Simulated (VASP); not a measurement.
# Li3In (Fm-3m) in VASP: notebook

Aim: see how the results for Li3In move with the level of theory and the settings. Levels: BLYP+D3(BJ), PBEsol+D3(BJ), LDA. Tasks: single point, relaxation of cell and atoms.

Everything below comes from runs of VASP 6.6.1. Logs are shortened: lines on timing, memory, paths and dates and some standing lists are left out, and cuts for length are marked.

## Step 1: Starting point

The structure is cubic, space group Fm-3m (No. 225). The conventional cell has a = 6.259 Å, b = 6.259 Å, c = 6.259 Å, α = 90.00°, β = 90.00°, γ = 90.00°. Li (site symmetry -43m) is surrounded by 4 Li at 2.71 Å and 4 In at 2.71 Å. Li (site symmetry m-3m) is surrounded by 8 Li at 2.71 Å. Around In (site symmetry m-3m) lie 8 Li at 2.71 Å.

The cell comes from a database or a generator and needn't be the stable form of this composition.

## Step 2: Single point, BLYP+D3(BJ)

INCAR reads:

```
SYSTEM = Li3In
  AGGAC = 1.0
  AGGAX = 1.0
  ALDAC = 0.0
  ALDAX = 1.0
  ALGO = Normal
  EDIFF = 1E-6
  ENCUT = 520
  GGA = B5
  ISIF = 2
  ISMEAR = -1
  IVDW = 12
  LASPH = .True.
  LCHARG = .True.
  LELF = .True.
  LREAL = .False.
  LVHAR = .True.
  LWAVE = .False.
  NBANDS = 19
  NELM = 80
  PREC = Accurate
  SIGMA = 0.05
  VDW_A1 = 0.4298
  VDW_A2 = 4.2359
  VDW_S6 = 1.0
  VDW_S8 = 2.6996
```

KPOINTS reads:

```
k-points
0
Gamma
  6 6 6
  0 0 0
```

POSCAR reads:

```
Li3In
1.0
    0.0000000000      3.1297263491      3.1297263491
    3.1297263491      0.0000000000      3.1297263491
    3.1297263491      3.1297263491      0.0000000000
Li In
3 1
Direct
    0.2500000000      0.2500000000      0.2500000000
    0.7500000000      0.7500000000      0.7500000000
    0.5000000000      0.5000000000      0.5000000000
    0.0000000000      0.0000000000      0.0000000000
```

Potentials or basis: VASP PAW PBE potentials, release 64 (Li_sv, In_d).

Launch:

```
$ cat potpaw_PBE.64/Li_sv/POTCAR potpaw_PBE.64/In_d/POTCAR > POTCAR
$ mpirun -np 1 vasp_std > vasp.out
```

OUTCAR:

```text
SYSTEM = Li3In
   EDIFF = 1E-6
   ENCUT = 520
   GGA = B5
   ISIF = 2
   ISMEAR = -1
   IVDW = 12
   LASPH = .True.
   LREAL = .False.
   NELM = 80
   PREC = Accurate
 IVDW          = 12

 ion  position               nearest neighbor table
   1  0.250  0.250  0.250-   4 2.71   4 2.71   4 2.71   4 2.71
   2  0.750  0.750  0.750-   4 2.71   4 2.71   4 2.71   4 2.71
   3  0.500  0.500  0.500-   4 3.13   4 3.13   4 3.13   4 3.13   4 3.13   4 3.13
   4  0.000  0.000  0.000-   2 2.71   2 2.71   2 2.71   1 2.71   1 2.71   1 2.71   2 2.71   1 2.71
                             3 3.13   3 3.13   3 3.13   3 3.13   3 3.13   3 3.13

  LATTYP: Found a face centered cubic cell.
 ALAT       =     6.2594526982

  Lattice vectors:

 A1 = (   0.0000000000,   3.1297263491,   3.1297263491)
 A2 = (   3.1297263491,   0.0000000000,   3.1297263491)
 A3 = (   3.1297263491,   3.1297263491,   0.0000000000)

Analysis of symmetry for initial positions (statically):
=====================================================================
 Subroutine PRICEL returns:
 Original cell was already a primitive cell.

 Routine SETGRP: Setting up the symmetry group for a
 face centered cubic supercell.

 Subroutine GETGRP returns: Found 48 space group operations
 (whereof 48 operations were pure point group operations)
 out of a pool of 48 trial point group operations.

The static configuration has the point symmetry O_h .

Analysis of symmetry for dynamics (positions and initial velocities):
=====================================================================
 Subroutine PRICEL returns:
 Original cell was already a primitive cell.

 Routine SETGRP: Setting up the symmetry group for a
 face centered cubic supercell.

 Subroutine GETGRP returns: Found 48 space group operations
 (whereof 48 operations were pure point group operations)
 out of a pool of 48 trial point group operations.

The dynamic configuration has the point symmetry O_h .

 Subroutine INISYM returns: Found 48 space group operations
 (whereof 48 operations are pure point group operations),
 and found     1 'primitive' translations

----------------------------------------------------------------------------------------

                                     Primitive cell

  volume of cell :      61.3125

  direct lattice vectors                    reciprocal lattice vectors
     0.000000000  3.129726349  3.129726349    -0.159758376  0.159758376  0.159758376
     3.129726349  0.000000000  3.129726349     0.159758376 -0.159758376  0.159758376
[... 82 lines left out ...]
   EDIFFG = 0.1E-04   stopping-criterion for IOM
   NSW    =      0    number of steps for IOM
   IBRION =     -1    ionic relax: 0-MD 1-quasi-New 2-CG
   NFREE  =      0    steps in history (QN), initial steepest desc. (CG)
   ISIF   =      2    stress and relaxation
   ISYM   =      2    0-nonsym 1-usesym 2-fastsym
   POTIM  = 0.5000    time-step for ionic-motion
   TEBEG  =    0.0;   TEEND  =   0.0 temperature during run
   PSTRESS=    0.0 pullay stress
   NELECT =      22.0000    total number of electrons
   NUPDOWN=      -1.0000    fix difference up-down
   EMIN   =  10.00;   EMAX   =-10.00  energy-range for DOS
   EFERMI =   0.00;   METHOD = LEGACY
   ISMEAR =    -1;   SIGMA  =   0.05  broadening in eV -4-tet -1-fermi 0-gaus
   EFERMI_NEDOS =   21; number of points for ismear=-14 and -15
   IALGO  =     38    algorithm
   IMIX   =      4    mixing-type and parameters
     AMIX     =   0.40;   BMIX     =  1.00
     AMIX_MAG =   1.60;   BMIX_MAG =  1.00
  volume/ion in A,a.u.               =      15.33       103.44
  Fermi-wavevector in a.u.,A,eV,Ry     =   1.163320  2.198357 18.412961  1.353314
  Thomas-Fermi vector in A             =   2.299872
   LORBIT       =      0    0 simple, 1 ext, 2 COOP (PROOUT), +10 PAW based schemes
   GGA     = B5    functional components
   LHFCALC =     F    Hartree Fock is set to
   AEXX    =    0.0000 exact exchange contribution
   IVDW    =    12    specifies the selected vdW correction
   LEPSILON=     F    determine dielectric tensor
   LRPA    =     F    only Hartree local field effects (RPA)
 non-spin polarized calculation
  energy-cutoff  :      520.00
  volume of cell :       61.31
 maximum number of plane-waves:      1676
 NGX is ok and might be reduce to    36
   NGX = 17   NGY = 17   NGZ = 17

 number of electron      22.0000017 magnetization

 Free energy of the ion-electron system (eV)
  ---------------------------------------------------
  ext. energy  EPLUGINS =         0.00000000
  ---------------------------------------------------
  free energy    TOTEN  =        -7.46879431 eV

  energy without entropy =       -7.44973045  energy(sigma->0) =       -7.45926238

 E-fermi :   4.9525     XC(G=0):  -8.7240

 val. band max:        4.9385169543   @ k =   0.5000   0.3333   0.1667
 cond. band min:       4.9655244547   @ k =  -0.1667   0.1667   0.0000
 fundamental gap:      0.0270075004
 Fermi energy:         4.9524745006

 k-point     1 :       0.0000    0.0000    0.0000
  band No.  band energies     occupation
      1     -41.9619      2.00000
      2     -41.5975      2.00000
      3     -41.5851      2.00000
      4      -9.2542      2.00000
      5      -9.2542      2.00000
      6      -9.2542      2.00000
[... 329 lines left out ...]
      6      -9.2142      2.00000
[... 11 lines left out ...]
     18      15.3384      0.00000
     19      16.1526      0.00000

------------------------ aborting loop because EDIFF is reached ----------------------------------------

 Edisp (eV)   -2.69420

 E8    (eV) :    -2.0006

  FORCE on cell =-STRESS in cart. coord.  units (eV):
  Direction    XX          YY          ZZ          XY          YZ          ZX
  --------------------------------------------------------------------------------------
  -------------------------------------------------------------------------------------
  Total       0.00268     0.00268     0.00268    -0.00000    -0.00000    -0.00000
  in kB       0.07011     0.07011     0.07011    -0.00000    -0.00000    -0.00000
  external pressure =        0.07 kB  Pullay stress =        0.00 kB

 VOLUME and BASIS-vectors are now :
 -----------------------------------------------------------------------------
  energy-cutoff  :      520.00
  volume of cell :       61.31
      direct lattice vectors                 reciprocal lattice vectors
     0.000000000  3.129726349  3.129726349    -0.159758376  0.159758376  0.159758376
     3.129726349  0.000000000  3.129726349     0.159758376 -0.159758376  0.159758376
     3.129726349  3.129726349  0.000000000     0.159758376  0.159758376 -0.159758376

 POSITION                                       TOTAL-FORCE (eV/Angst)
 -----------------------------------------------------------------------------------
      1.56486      1.56486      1.56486         0.000000      0.000000      0.000000
      4.69459      4.69459      4.69459         0.000000     -0.000000     -0.000000
      3.12973      3.12973      3.12973        -0.000000     -0.000000     -0.000000
      0.00000      0.00000      0.00000        -0.000000     -0.000000     -0.000000
 -----------------------------------------------------------------------------------
    total drift:                               -0.000000      0.000000      0.000000

  FREE ENERGIE OF THE ION-ELECTRON SYSTEM (eV)
  ---------------------------------------------------
  free  energy   TOTEN  =       -10.1629937384 eV

  energy  without entropy=      -10.1439298784  energy(sigma->0) =      -10.15346181
```

OSZICAR:

```text
N       E                     dE             d eps       ncg     rms          rms(c)
DAV:   1     0.156009138424E+03    0.15601E+03   -0.10401E+04   611   0.136E+03
DAV:   2     0.115595739692E+02   -0.14445E+03   -0.14071E+03   611   0.342E+02
DAV:   3    -0.642350660037E+01   -0.17983E+02   -0.17843E+02  1149   0.846E+01
DAV:   4    -0.758147049655E+01   -0.11580E+01   -0.11535E+01   828   0.233E+01
DAV:   5    -0.766140748839E+01   -0.79937E-01   -0.79910E-01   982   0.527E+00    0.444E+00
DAV:   6    -0.748786457061E+01    0.17354E+00   -0.39514E-01   845   0.827E+00    0.140E+00
DAV:   7    -0.747040967259E+01    0.17455E-01   -0.56603E-02   892   0.249E+00    0.766E-01
DAV:   8    -0.746869506810E+01    0.17146E-02   -0.55858E-03   997   0.712E-01    0.204E-01
DAV:   9    -0.746877325681E+01   -0.78189E-04   -0.10218E-03   922   0.275E-01    0.416E-02
DAV:  10    -0.746879266794E+01   -0.19411E-04   -0.97961E-05   839   0.728E-02    0.125E-02
DAV:  11    -0.746879440668E+01   -0.17387E-05   -0.41778E-06   978   0.185E-02    0.885E-03
DAV:  12    -0.746879430829E+01    0.98398E-07   -0.28561E-07   558   0.387E-03
   1 F= -.10162994E+02 E0= -.10153462E+02  d E =-.190639E-01
```

stdout:

```text
POSCAR found type information on POSCAR LiIn
 POSCAR found :  2 types and       4 ions
 scaLAPACK will be used
 -----------------------------------------------------------------------------
|                                                                             |
|                                                                             |
|     You enforced a specific xc type in the INCAR file but a different       |
|     I HOPE YOU KNOW WHAT YOU ARE DOING!                                     |
|                                                                             |
 -----------------------------------------------------------------------------

 LDA part: xc-table for (Slater(with rela. corr.)+VWN5), standard interpolation
 POSCAR, INCAR and KPOINTS ok, starting setup
 FFT: planning ... GRIDC
 FFT: planning ... GRID_SOFT
 FFT: planning ... GRID
 WAVECAR not read
 entering main loop
```

Wall time 30 s (1 thread of AMD EPYC 9R45 (Zen 5), shared host); peak memory 0.18 GiB.

Results:

| Quantity | Value |
| --- | --- |
| Free energy | -10.1630 eV |
| Band gap on the k mesh | none (metal or under the smearing width) |
| Dispersion energy per atom | -0.674 eV |

Caveat: the cutoff is under 1.25 times the usual one of these potentials, so pressure, stress and relaxed cells hold a basis-set (Pulay) error; the PAW data sets were made with another functional, which shifts forces and pressure a little; pairwise dispersion overbinds metals, which lowers pressure and volume.

## Step 3: Single point, PBEsol+D3(BJ)

This run uses another cell than the first one, of 16.37 Å³/atom, 1.068 times its volume.

INCAR reads:

```
SYSTEM = Li3In
PREC = Accurate ; ENCUT = 520
EDIFF = 1E-6 ; ISMEAR = -1
SIGMA = 0.05 ; LREAL = .False.
LASPH = .True. ; NELM = 100
ALGO = Normal ; ISIF = 2
LWAVE = .False. ; LCHARG = .False.
GGA = PS ; IVDW = 12
NBANDS = 19
```

KPOINTS reads:

```
Automatic mesh
0
Gamma
  6 6 6
  0 0 0
```

POSCAR reads:

```
Li3In
1.0
    0.0000000000      3.1991402837      3.1991402837
    3.1991402837      0.0000000000      3.1991402837
    3.1991402837      3.1991402837      0.0000000000
Li In
3 1
Direct
    0.2500000000      0.2500000000      0.2500000000
    0.7500000000      0.7500000000      0.7500000000
    0.5000000000      0.5000000000      0.5000000000
    0.0000000000      0.0000000000      0.0000000000
```

Potentials or basis: VASP PAW PBE potentials, release 64 (Li_sv, In_d).

Launch:

```
$ cat potpaw_PBE.64/Li_sv/POTCAR potpaw_PBE.64/In_d/POTCAR > POTCAR
$ mpirun -np 1 vasp_std > vasp.out
```

It took 14 s on 1 thread of AMD EPYC 9R45 (Zen 5), shared host; peak memory 0.18 GiB.

The run converged. Its results:

* Free energy: -10.8926 eV
* Band gap on the k mesh: none (metal or under the smearing width)
* Dispersion energy per atom: -0.258 eV

Levels at points of the mesh, in eV from the Fermi level:
| k point | band 7 | band 8 | band 9 | band 10 | band 11 | band 12 | band 13 | band 14 |
| --- | --- | --- | --- | --- | --- | --- | --- | --- |
| (0.00, 0.00, 0.00) | -14.06 | -14.06 | -6.83 | 2.39 | 2.39 | 2.39 | 3.75 | 3.75 |
| (0.50, 0.00, 0.00) | -14.05 | -14.05 | -5.53 | -2.90 | 1.38 | 1.38 | 2.86 | 2.86 |
| (0.50, 0.50, 0.00) | -14.07 | -14.04 | -4.95 | -2.28 | -0.92 | -0.92 | 1.96 | 3.99 |

Caveat: the cutoff is under 1.25 times the usual one of these potentials, so pressure, stress and relaxed cells hold a basis-set (Pulay) error; the PAW data sets were made with another functional, which shifts forces and pressure a little; pairwise dispersion overbinds metals, which lowers pressure and volume.

## Step 4: Single point, LDA

This run uses another cell than the first one, of 16.72 Å³/atom, 1.091 times its volume.

INCAR reads:

```
PREC = Accurate
ENCUT = 520
EDIFF = 1E-7
ISMEAR = -1
SIGMA = 0.05
LREAL = False
LASPH = True
NELM = 60
ALGO = Normal
ISIF = 2
LWAVE = False
LCHARG = True
LELF = True
LVHAR = True
NBANDS = 19
```

KPOINTS reads:

```
regular mesh
0
Gamma
  6 6 6
```

POSCAR reads:

```
Li3In
1.0
    0.0000000000      3.2219131595      3.2219131595
    3.2219131595      0.0000000000      3.2219131595
    3.2219131595      3.2219131595      0.0000000000
Li In
3 1
Direct
    0.2500000000      0.2500000000      0.2500000000
    0.7500000000      0.7500000000      0.7500000000
    0.5000000000      0.5000000000      0.5000000000
    0.0000000000      0.0000000000      0.0000000000
```

Potentials or basis: VASP PAW LDA potentials, release 64 (Li_sv, In_d).

Launch:

```
$ cat potpaw_LDA.64/Li_sv/POTCAR potpaw_LDA.64/In_d/POTCAR > POTCAR
$ mpirun -np 1 vasp_std > vasp.out
```

Run time: 15 s. Hardware: 1 thread of AMD EPYC 9R45 (Zen 5), shared host; peak memory 0.14 GiB.

It converged, with:

```
Free energy            : -10.5421 eV
Band gap on the k mesh : none (metal or under the smearing width)
```

Levels at points of the mesh, in eV from the Fermi level:
```csv
k point,band 7,band 8,band 9,band 10,band 11,band 12,band 13,band 14
"(0.00, 0.00, 0.00)",-14.06,-14.06,-6.75,2.33,2.33,2.33,3.71,3.71
"(0.50, 0.00, 0.00)",-14.05,-14.05,-5.52,-2.82,1.34,1.34,2.83,2.83
"(0.50, 0.50, 0.00)",-14.07,-14.04,-4.97,-2.22,-0.90,-0.90,1.93,3.98
```

Caveat: the cutoff is under 1.25 times the usual one of these potentials, so pressure, stress and relaxed cells hold a basis-set (Pulay) error.

## Step 5: Relaxation of cell and atoms, BLYP+D3(BJ)

This run uses another cell than the first one, of 17.86 Å³/atom, 1.165 times its volume.

INCAR reads:

```
SYSTEM = Li3In
PREC = Accurate
ENCUT = 600
EDIFF = 1E-6
ISMEAR = -1
SIGMA = 0.05
LREAL = .FALSE.
LASPH = .TRUE.
NELM = 100
ALGO = Normal
ISIF = 3
LWAVE = .FALSE.
LCHARG = .FALSE.
GGA = B5
ALDAX = 1.0
AGGAX = 1.0
AGGAC = 1.0
ALDAC = 0.0
IVDW = 12
VDW_S6 = 1.0
VDW_S8 = 2.6996
VDW_A1 = 0.4298
VDW_A2 = 4.2359
IBRION = 2
NSW = 80
EDIFFG = -0.03
```

KPOINTS reads:

```
Automatic mesh
0
G
  6 6 6
  0 0 0
```

POSCAR reads:

```
Li3In
1.0
    0.0000000000      3.2934700000      3.2934700000
    3.2934700000      0.0000000000      3.2934700000
    3.2934700000      3.2934700000      0.0000000000
Li In
3 1
Direct
    0.2500000000      0.2500000000      0.2500000000
    0.7500000000      0.7500000000      0.7500000000
    0.5000000000      0.5000000000      0.5000000000
    0.0000000000      0.0000000000      0.0000000000
```

Potentials or basis: VASP PAW PBE potentials, release 64 (Li_sv, In_d).

Launch:

```
$ cat potpaw_PBE.64/Li_sv/POTCAR potpaw_PBE.64/In_d/POTCAR > POTCAR
$ mpirun -np 1 vasp_std > vasp.out
```

Wall time 93 s (1 thread of AMD EPYC 9R45 (Zen 5), shared host); peak memory 0.23 GiB.

Results (log left out):

| Item | Value |
| --- | --- |
| Free energy | -10.1689 eV |
| Relaxed volume | 15.39 Å³/atom |
| Relaxed cell | a = 4.432 Å, b = 4.432 Å, c = 4.432 Å, α = 60.00°, β = 60.00°, γ = 60.00° |
| Space group after relaxing (to 0.05 Å) | Fm-3m (No. 225) |
| Energy gained by relaxing | 34.1 meV/atom |
| Ionic steps | 3 |
| Pressure after relaxing | -0.2 GPa |
| Band gap on the k mesh | none (metal or under the smearing width) |
| Dispersion energy per atom | -0.671 eV |

Step by step:
```csv
step,energy change (eV),largest force (eV/Å),pressure (GPa),volume (Å³)
1,0.0000,0.0000,-3.82,71.45
2,-0.0866,0.0000,-2.57,67.13
3,-0.1365,0.0000,-0.16,61.56
```

Final structure:
```
Li In
1.0
     0.00000    3.13394    3.13394
     3.13394    0.00000    3.13394
     3.13394    3.13394    0.00000
Li In
3 1
Direct
  0.25000 0.25000 0.25000
  0.75000 0.75000 0.75000
  0.50000 0.50000 0.50000
  0.00000 0.00000 0.00000
```

Levels at points of the mesh, in eV from the Fermi level:
| k point | band 6 | band 7 | band 8 | band 9 | band 10 | band 11 | band 12 | band 13 | band 14 | band 15 |
| --- | --- | --- | --- | --- | --- | --- | --- | --- | --- | --- |
| (0.00, 0.00, 0.00) | -14.20 | -14.15 | -14.15 | -7.04 | 2.44 | 2.44 | 2.44 | 3.95 | 3.95 | 3.95 |
| (0.50, 0.00, 0.00) | -14.18 | -14.14 | -14.14 | -5.71 | -2.96 | 1.39 | 1.39 | 3.02 | 3.02 | 4.97 |
| (0.50, 0.50, 0.00) | -14.16 | -14.16 | -14.13 | -5.11 | -2.34 | -0.99 | -0.99 | 2.22 | 4.33 | 9.60 |

Caveat: the cutoff is under 1.25 times the usual one of these potentials, so pressure, stress and relaxed cells hold a basis-set (Pulay) error; the PAW data sets were made with another functional, which shifts forces and pressure a little; pairwise dispersion overbinds metals, which lowers pressure and volume.

## Step 6: The runs side by side

| task | level | potentials or basis | cell | cutoff (eV) | gap on the mesh (eV) |
| --- | --- | --- | --- | --- | --- |
| single point | BLYP+D3(BJ) | VASP PAW PBE potentials, release 64 (Li_sv, In_d) | Fm-3m, 15.33 Å³/atom | 520 | none |
| single point | PBEsol+D3(BJ) | VASP PAW PBE potentials, release 64 (Li_sv, In_d) | Fm-3m, 16.37 Å³/atom | 520 | none |
| single point | LDA | VASP PAW LDA potentials, release 64 (Li_sv, In_d) | Fm-3m, 16.72 Å³/atom | 520 | none |
| relaxation of cell and atoms | BLYP+D3(BJ) | VASP PAW PBE potentials, release 64 (Li_sv, In_d) | relaxed | 600 | none |

Alike in all rows: no spin polarisation; k mesh 6 × 6 × 6; smearing fermi-dirac 0.05 eV.

Caveats: the cutoff is under 1.25 times the usual one of these potentials, so pressure, stress and relaxed cells hold a basis-set (Pulay) error; the PAW data sets were made with another functional, which shifts forces and pressure a little (some runs); pairwise dispersion overbinds metals, which lowers pressure and volume (some runs).

Absolute energies hang on the potentials; compare differences alone.
